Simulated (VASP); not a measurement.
The cell holds one Ag (fcc) (100) slab, with vacuum along c, ions free to move until forces fall under 0.03 eV/Å, no reconstruction beyond this cell, dipole correction on.

Here is the system:

```yaml
crystal:
  lattice:
    - [2.93271, 0.00000, 0.00000]
    - [0.00000, 2.93271, 0.00000]
    - [0.00000, 0.00000, 31.80067]
  atoms:
    - { symbol: Ag, position: [0.00000, 0.50000, 0.27228] }
    - { symbol: Ag, position: [0.50000, 0.00000, 0.33643] }
    - { symbol: Ag, position: [0.00000, 0.50000, 0.40223] }
    - { symbol: Ag, position: [0.50000, 0.00000, 0.46731] }
    - { symbol: Ag, position: [0.00000, 0.50000, 0.53269] }
    - { symbol: Ag, position: [0.50000, 0.00000, 0.59777] }
    - { symbol: Ag, position: [0.00000, 0.50000, 0.66357] }
    - { symbol: Ag, position: [0.50000, 0.00000, 0.72772] }
```

The numbers are results of PBE GGA, VASP's PBE PAW potentials (set 64) (plane waves; VASP), not measurements. Settings: 400 eV cut-off, 9×9×1 Γ-centred mesh, first-order Methfessel-Paxton smearing of 0.10 eV, potentials Ag.

Slab and bulk use different k-meshes, so the surface energy is good to a few per cent at best.

**Question.** Predict its surface energy, work function, band gap (on the k-mesh).

**Answer.** 
The surface energy comes out as 0.73 J/m² and the work function is 4.35 eV. The band gap (on the k-mesh) comes out as none (metal, semimetal or under 0.01 eV).

Measured: work function 4.36 eV (computed value off by -0.01 eV), as given by Abhirup Patra et al., Proceedings of the National Academy of Sciences (2017), arXiv:1702.08515.

The cell is a thin slab with vacuum, built from Ag (fcc): (100) face.
